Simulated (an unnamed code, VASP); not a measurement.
**Cross-check of ZnH2O2 between VASP and the unnamed code**

Aim: how closely do two programs agree when they are given the same cell, functional and k mesh? Of the first pair: The structure shown is the start of the unnamed-code relaxation below; VASP solves that cell, so the two are compared at the walk's first step.

Main program and level: unnamed code; plane waves, with VASP 6.6.1 beside it; PBE.

### Step 1. The starting structure

The cell holds 5 atoms: 1 Zn, 2 O and 2 H. Cell: a = 2.987 Å, b = 2.987 Å, c = 31.348 Å, α = 90.0°, β = 90.0°, γ = 60.0°. Vacuum lies along c. The height across the vacuum is the one that the program set for its solve, not the one typed.

### Step 2. The unnamed code: relaxation, PBE

The unnamed code runs on its default PAW (the set named soft_2) files.

The two programs are compared at the cell with which this relaxation starts, whose forces are those of its first step.

input.yaml reads:

```yaml
crystal:
  lattice:
    - [2.98731104, 0.0, 0.0]
    - [1.49365552, 2.58708725, 0.0]
    - [0.0, 0.0, 19.9770838]
  atoms:
    - { symbol: Zn, position: [0.3333, 0.3333, 0.5] }
    - { symbol: O, position: [0.0, 0.0, 0.54964773] }
    - { symbol: O, position: [0.6666, 0.6666, 0.45035227] }
    - { symbol: H, position: [0.9717, 0.9717, 0.59446009] }
    - { symbol: H, position: [0.6949, 0.6949, 0.40553991] }
  periodic: [true, true, false]
kpoints:
  mp_grid: { grid: [10, 10, 1] }
scf:
  occupations: { method: fermi_dirac, width: 0.05 }
hamiltonian:
  xc: pbe
  pseudopotentials: { kind: paw }
output:
  forces: true
  stress: true
relax:
  f_tol: 0.02
  max_steps: 50
  cell: {}
```

Launch:

```
$ dft run input.yaml --threads 4 --pin off --max-ram 8192MiB --backend cpu --events-out ev --progress --plain --runs-dir out
```

Numbers of over 12 decimals in the logs are rounded to 6 here.

The log of the run:

```text
Warning: crystal.periodic: the lattice vector that does not repeat stood 0.000° off the slab's normal, 19.977 Å along it as the deck builds it. The run solves the slab on a vector along the normal, 31.348 Å long, with every atom where it was (on the deck's vector they left 16.20 Å outside them, and the widest stretch free of ions among them is 0.99 Å). A fractional position that the run reports is one of the run's ce [...]
crystal.periodic: the lattice vector that does not repeat stood 0.000° off the slab's normal, 19.977 Å along it as the deck builds it. The run solves the slab on a vector along the normal, 31.348 Å long, with every atom where it was (on the deck's vector they left 16.20 Å outside them, and the widest stretch free of ions among them is 0.99 Å). A fractional position that the run reports is one of the run's cell, which [...]
Engine: dft, x86_64-unknown-linux-gnu
Pseudopotentials: kind: paw
Pseudopotential: Zn, paw, valence charge 12, recommended cutoff 420 eV (normal), Zn.paw
Pseudopotential: O, paw, valence charge 6, recommended cutoff 420 eV (normal), O.paw
Pseudopotential: H, paw, valence charge 1, recommended cutoff 420 eV (normal), H.paw
Functional definition: PBE
  parameter kappa = 0.804
  parameter beta = 0.066725
  exchange = pbe_x(kappa = kappa, mu = beta*pi^2/3)
  correlation = pbe_c(beta = beta)
Crystal: 5 atoms, lattice volume = 242.272 Å³
Basis set: ecut = 420 eV, 4581 PW (Γ), exchange–correlation on 40×40×432 points (8 copies of the dense FFT grid, shifted against one another)
Bands: 18, of which v1, the nominal top of the filled ones, is band 13 counted from 1 (12 counted from 0)
Symmetry: 4 space group operations
Space group: C2/m (ITA 12), of the structure as read, at distance tolerance 6.2e-5 Å
k-points: 31 of 100
Non-local potential: Zn, projectors of the file, l = 0: 2, l = 1: 2, l = 2: 3, l = 3: 1
Non-local potential: O, projectors of the file, l = 0: 2, l = 1: 2, l = 2: 1
Non-local potential: H, projectors of the file, l = 0: 2, l = 1: 1
PAW form: soft (Blöchl's): semilocal exchange-correlation on the pseudo side does not see the compensation charge
PAW one-centre angular grid: Zn, 590 points (default); XC on 64 Gauss nodes
PAW one-centre angular grid: O, 110 points (default); XC on 64 Gauss nodes
PAW one-centre angular grid: H, 110 points (default); XC on 64 Gauss nodes
Initial density: superposition of atomic densities (neutral atoms: chi_scale 0, normalization atom), corrected by the library's trained network
Initial wavefunctions: pseudopotential atomic-orbital guess
Functional: x = pbe(κ = 0.804, μ = 0.219515), c = pbe(β = 0.066725)
[...]
preconditioner: auto → Resta (q_TF=auto, 1.834 Å⁻¹)  ε∞=1.9  [insulator: Δε(μ)=2.307 eV  Ē_g=11.871 eV  σ=0.050 eV  W_gap=1.00  n_scr=18 (ndim 8)  ℏωp=11.3 eV  f_vac=0.815  D(μ)=0.00/eV (n_scr^D=0)  ε∞_Penn≈1.9  vacuum switching on, ρ_ref=1.0e-2 e/Å³]
SCF iter   2: F=—  HF=-4486.213576 eV  |F-HF|=—  |Δ(HF+E_count)|=   1.11e-3  Δρ=7.60e-4  dr2=6.47e-4  ethr=1.69e-5  ⟨swp⟩=2.0  Hψ=898  notcnv=0
SCF iter   3: F=—  HF=-4486.213506 eV  |F-HF|=—  |Δ(HF+E_count)|=   6.97e-5  Δρ=2.91e-4  dr2=1.80e-4  ethr=2.49e-6  ⟨swp⟩=2.0  Hψ=923  notcnv=0
SCF iter   4: F=—  HF=-4486.213484 eV  |F-HF|=—  |Δ(HF+E_count)|=   2.21e-5  Δρ=8.31e-5  dr2=1.27e-5  ethr=6.92e-7  ⟨swp⟩=2.0  Hψ=906  notcnv=0
SCF iter   5: F=—  HF=-4486.213484 eV  |F-HF|=—  |Δ(HF+E_count)|=   2.49e-7  Δρ=2.94e-5  dr2=1.41e-6  ethr=4.87e-8  ⟨swp⟩=2.0  Hψ=895  notcnv=0
SCF iter   6: F=-4486.213484 eV  HF=-4486.213484 eV  |F-HF|=2.68e-7  |Δ(HF+E_count)|=   4.58e-7  Δρ=9.61e-6  dr2=1.08e-7  ethr=1.92e-9  ⟨swp⟩=5.9  Hψ=2379  notcnv=0
SCF 8 converged in 6 iterations: F = -4486.213484 eV  dr2 = 1.08e-7
relax step   8: F+E_penalty+E_count = -4486.21348379 eV  Δ(F+E_penalty+E_count) = -3.485e-3 eV  max|allowed force component| = 3.343e-3 eV/Å  Δτ_max = 0.0110 Å  P = +0.364 N/m  Ω = 282.004 Å³  energy of the carried Pulay correction = -4.964e-3 eV  fix = [c, alpha, beta]  reactions: c +0.000 N/m; alpha +0.000, beta +0.000 N/m/rad  (6 SCF iters, dr2 threshold 5.00e-7 eV, accepted)
[...]
relax step   9: F+E_penalty+E_count = -4486.21175443 eV  Δ(F+E_penalty+E_count) = +1.729e-3 eV  max|allowed force component| = 3.974e-2 eV/Å  Δτ_max = 0.0069 Å  P = +0.015 N/m  Ω = 284.428 Å³  energy of the carried Pulay correction = -7.500e-3 eV  fix = [c, alpha, beta]  reactions: c +0.000 N/m; alpha +0.000, beta +0.000 N/m/rad  (6 SCF iters, dr2 threshold 1.77e-7 eV, accepted)
[...]
relax step  10: F+E_penalty+E_count = -4486.21182245 eV  Δ(F+E_penalty+E_count) = -6.802e-5 eV  max|allowed force component| = 1.021e-2 eV/Å  Δτ_max = 0.0033 Å  P = -0.044 N/m  Ω = 284.378 Å³  energy of the carried Pulay correction = -7.446e-3 eV  fix = [c, alpha, beta]  reactions: c -0.000 N/m; alpha -0.000, beta -0.000 N/m/rad  (5 SCF iters, dr2 threshold 9.87e-8 eV, accepted)
[...]
relax step  11: F+E_penalty+E_count = -4486.21943023 eV  Δ(F+E_penalty+E_count) = -7.608e-3 eV  max|allowed force component| = 1.093e-2 eV/Å  Δτ_max = 0.0000 Å  P = -0.021 N/m  Ω = 284.378 Å³  fix = [c, alpha, beta]  reactions: c -0.000 N/m; alpha -0.000, beta -0.000 N/m/rad  stress off target by 2.39e-2 N/m on what of the cell is left free  SCF on the basis re-selected at this cell (its energy is not comparable with the rows above)  (7 SCF iters)
basis re-selected at this cell: Δ(F+E_penalty+E_count) = -7.608e-3 eV, ΔP = +0.024 N/m vs the last step (what re-selecting the basis moved, of the pressure what is left beyond the Pulay correction that the steps carried, after the strain that the cell walked since its last selection, with what the two solves' SCF thresholds leave and, on support functions, any second-order correction that the steps lacked; it is no m [...]
SCF converged after 7 iterations
Free energy (F): -4486.219430 eV
Harris-Foulkes:  -4486.219430 eV  (|F-HF|=7.69e-8)
Internal energy: -4486.219430 eV  (E = F + TS)
E sigma→0 (E₀):  -4486.219430 eV
Fermi energy:    -2.750875 eV
--- Per-component energies (eV) ---
  E_band       = -252.850101
  E_kinetic    = 508.528983
  E_local      = -47857.235966  (includes V_loc(G=0)·N_el)
  E_nonlocal   = 722.173974
  E_hartree    = 23558.371130
  E_xc         = -299.978613
  E_vxc        = -259.936527  (∫ρ·V_xc dr)
  E_paw        = -2153.242560  (= ΣΔE_a)
  E_vpaw       = -483.124222  (= ΣTr[D̂ρ^β])
  E_aug_tail   = 0.001922  (compensation charges beyond the density's cutoff)
  E_ewald      = 21035.161701
  E_smearing   = -0.000000  (= −TS)
  E_closure    = -0.000000  (closes the sum)
  Σ components = -4486.219430   (vs F -4486.219430, Δ=0.00e0)
--- Forces (eV/Å), atoms counted from 1 ---
  atom   1  Zn     0.00000000     0.00000000    -0.00000000
  atom   2  O     -0.00201521    -0.00116348    -0.01092905
  atom   3  O      0.00201521     0.00116348     0.01092905
  atom   4  H      0.00127567     0.00073651    -0.00704676
  atom   5  H     -0.00127567    -0.00073651     0.00704676
  max |Σ_I F_I| component: 1.73e-18 eV/Å
--- 2D stress c σ (N/m, compression-positive) ---
       -0.019426       0.002607       0.000000
        0.002607      -0.022436       0.000000
        0.000000       0.000000      -0.000000
  P = ½ c Tr σ = -0.0209 N/m
--- Relaxed structure (9 steps of the walk, 9 accepted, 2 SCFs on fresh bases) ---
  F+E_penalty+E_count = -4486.21943023 eV   max|allowed force component| = 1.093e-2 eV/Å   (the final SCF, on the basis selected at the relaxed cell)
  cell:  # Å, volume = 284.3783 Å³
    - [3.236635, 0.000215272, 0]
    - [1.618504, 2.802900, 0]
    - [0, 0, 31.348149]
  atoms:
    - { symbol: Zn, position: [0.333300, 0.3333, 0.318633] }
    - { symbol: O, position: [2.4840031117319123e-5, 2.4840031117318963e-5, 0.351487] }
    - { symbol: O, position: [0.666575, 0.666575, 0.285779] }
    - { symbol: H, position: [0.999666, 0.999666, 0.382341] }
    - { symbol: H, position: [0.666934, 0.666934, 0.254924] }
```

The job ended after 14 s (4 threads of Intel Xeon 6975P-C (Granite Rapids), shared host; peak memory 0.7 GiB).

### Step 3. VASP: single point, PBE, start cell, pair 1

The same cell, functional, mesh and smearing now go to VASP, with its own data sets.

Lines of VASP's logs that name or quote its potential files are left out.

INCAR reads:

```
SYSTEM = ZnH2O2
PREC = Accurate
ENCUT = 520
EDIFF = 1E-06
NELM = 120
ISMEAR = -1
SIGMA = 0.05
LREAL = .FALSE.
ALGO = Normal
GGA = PE
NBANDS = 19
LORBIT = 11
LWAVE = .FALSE.
LCHARG = .FALSE.
ISIF = 2
LDIPOL = .TRUE.
IDIPOL = 3
DIPOL = 0.5 0.5 0.319
LVHAR = .TRUE.
LASPH = .TRUE.
GGA_COMPAT = .FALSE.
EFERMI = MIDGAP
NELMDL = -8
KPAR = 2
```

POSCAR reads:

```
ZnH2O2
1.0
    2.9873110000      0.0000000000      0.0000000000
    1.4936560000      2.5870870000      0.0000000000
    0.0000000000      0.0000000000     31.3481490000
Zn O H
1 2 2
Direct
    0.3332999180      0.3332999625      0.3186325929
    0.9999999778      0.0000000223      0.3502713669
    0.6665998582      0.6665999027      0.2869938190
    0.9716998777      0.9716999222      0.3788287149
    0.6948999583      0.6949000028      0.2584364710
```

KPOINTS reads:

```
Automatic mesh
0
Gamma
10 10 1
0 0 0
```

The projector-augmented-wave data sets are Zn, O and H (PBE family, release 64).

Launch:

```
$ mpirun -np 2 vasp_std
```

The log of the run:

```text
[banner, memory and clock lines left out]
running    2 mpi-ranks, on    1 nodes
 distrk:  each k-point on    1 cores,    2 groups
 distr:  one band on    1 cores,    1 groups

 POSCAR found type information on POSCAR ZnO H
 POSCAR found :  3 types and       5 ions
 LDA part: xc-table for (Slater+PW92), standard interpolation
 POSCAR, INCAR and KPOINTS ok, starting setup
 FFT: planning ... GRIDC
 FFT: planning ... GRID_SOFT
 FFT: planning ... GRID
 WAVECAR not read
 entering main loop
       N       E                     dE             d eps       ncg     rms          rms(c)
DAV:   1     0.224736610566E+03    0.22474E+03   -0.10609E+04  1186   0.108E+03
DAV:   2     0.840591147149E+01   -0.21633E+03   -0.20390E+03  1598   0.259E+02
DAV:   3    -0.257984336840E+02   -0.34204E+02   -0.33893E+02  1463   0.123E+02
DAV:   4    -0.265927673729E+02   -0.79433E+00   -0.79359E+00  1660   0.222E+01
DAV:   5    -0.265995475129E+02   -0.67801E-02   -0.67785E-02  1605   0.190E+00
DAV:   6    -0.265996591333E+02   -0.11162E-03   -0.11162E-03  1621   0.224E-01
DAV:   7    -0.265996618503E+02   -0.27170E-05   -0.27170E-05  1621   0.300E-02
DAV:   8    -0.265996619064E+02   -0.56021E-07   -0.55949E-07  1469   0.448E-03    0.157E+01
DAV:   9    -0.226109692394E+02    0.39887E+01   -0.11673E+01  1740   0.525E+01    0.942E+00
DAV:  10    -0.226479639787E+02   -0.36995E-01   -0.31365E+00  1474   0.127E+01    0.542E+00
DAV:  11    -0.225674325553E+02    0.80531E-01   -0.87562E-01  1800   0.188E+01    0.142E+00
DAV:  12    -0.224823507761E+02    0.85082E-01   -0.36233E-01  1863   0.129E+01    0.264E-01
DAV:  13    -0.224776233291E+02    0.47274E-02   -0.43217E-02  1476   0.184E+00    0.208E-01
DAV:  14    -0.224688946170E+02    0.87287E-02   -0.13667E-02  1646   0.126E+00    0.139E-01
[...]
DAV:  21    -0.224702945947E+02   -0.15456E-03   -0.25960E-05  1226   0.297E-02    0.259E-03
DAV:  22    -0.224703317592E+02   -0.37164E-04   -0.25045E-06  1046   0.778E-03    0.208E-03
DAV:  23    -0.224703872120E+02   -0.55453E-04   -0.74579E-06  1038   0.199E-02    0.553E-04
DAV:  24    -0.224703950632E+02   -0.78513E-05   -0.63381E-07  1087   0.536E-03    0.524E-04
DAV:  25    -0.224704041444E+02   -0.90811E-05   -0.56806E-07   976   0.436E-03    0.311E-04
DAV:  26    -0.224704067794E+02   -0.26350E-05   -0.10718E-07  1093   0.165E-03    0.210E-04
DAV:  27    -0.224704089950E+02   -0.22156E-05   -0.73376E-08  1024   0.237E-03    0.335E-04
DAV:  28    -0.224704095642E+02   -0.56917E-06   -0.13859E-08  1041   0.216E-03
   1 F= -.22470410E+02 E0= -.22470410E+02  d E =-.162049E-08
```

Hardware: 2 MPI ranks of Intel Xeon Platinum 8559C (Emerald Rapids), shared host.

(Continued in part 2 of 2.)

[Lines on the potential files, build, host, timing and source positions are cut from VASP's logs without a mark.]

[Logs are printed without paths, hosts, clocks, repeated set-up lines and the standing remarks that a program may print on its own settings, such as how far it seeks lower states.]

[Hosts, paths, dates, database ids (printed as entryN), source tags and the programs' standing remarks are cut or masked in the printed files.]

[VASP runs that did not converge can be left out without a line of their own.]
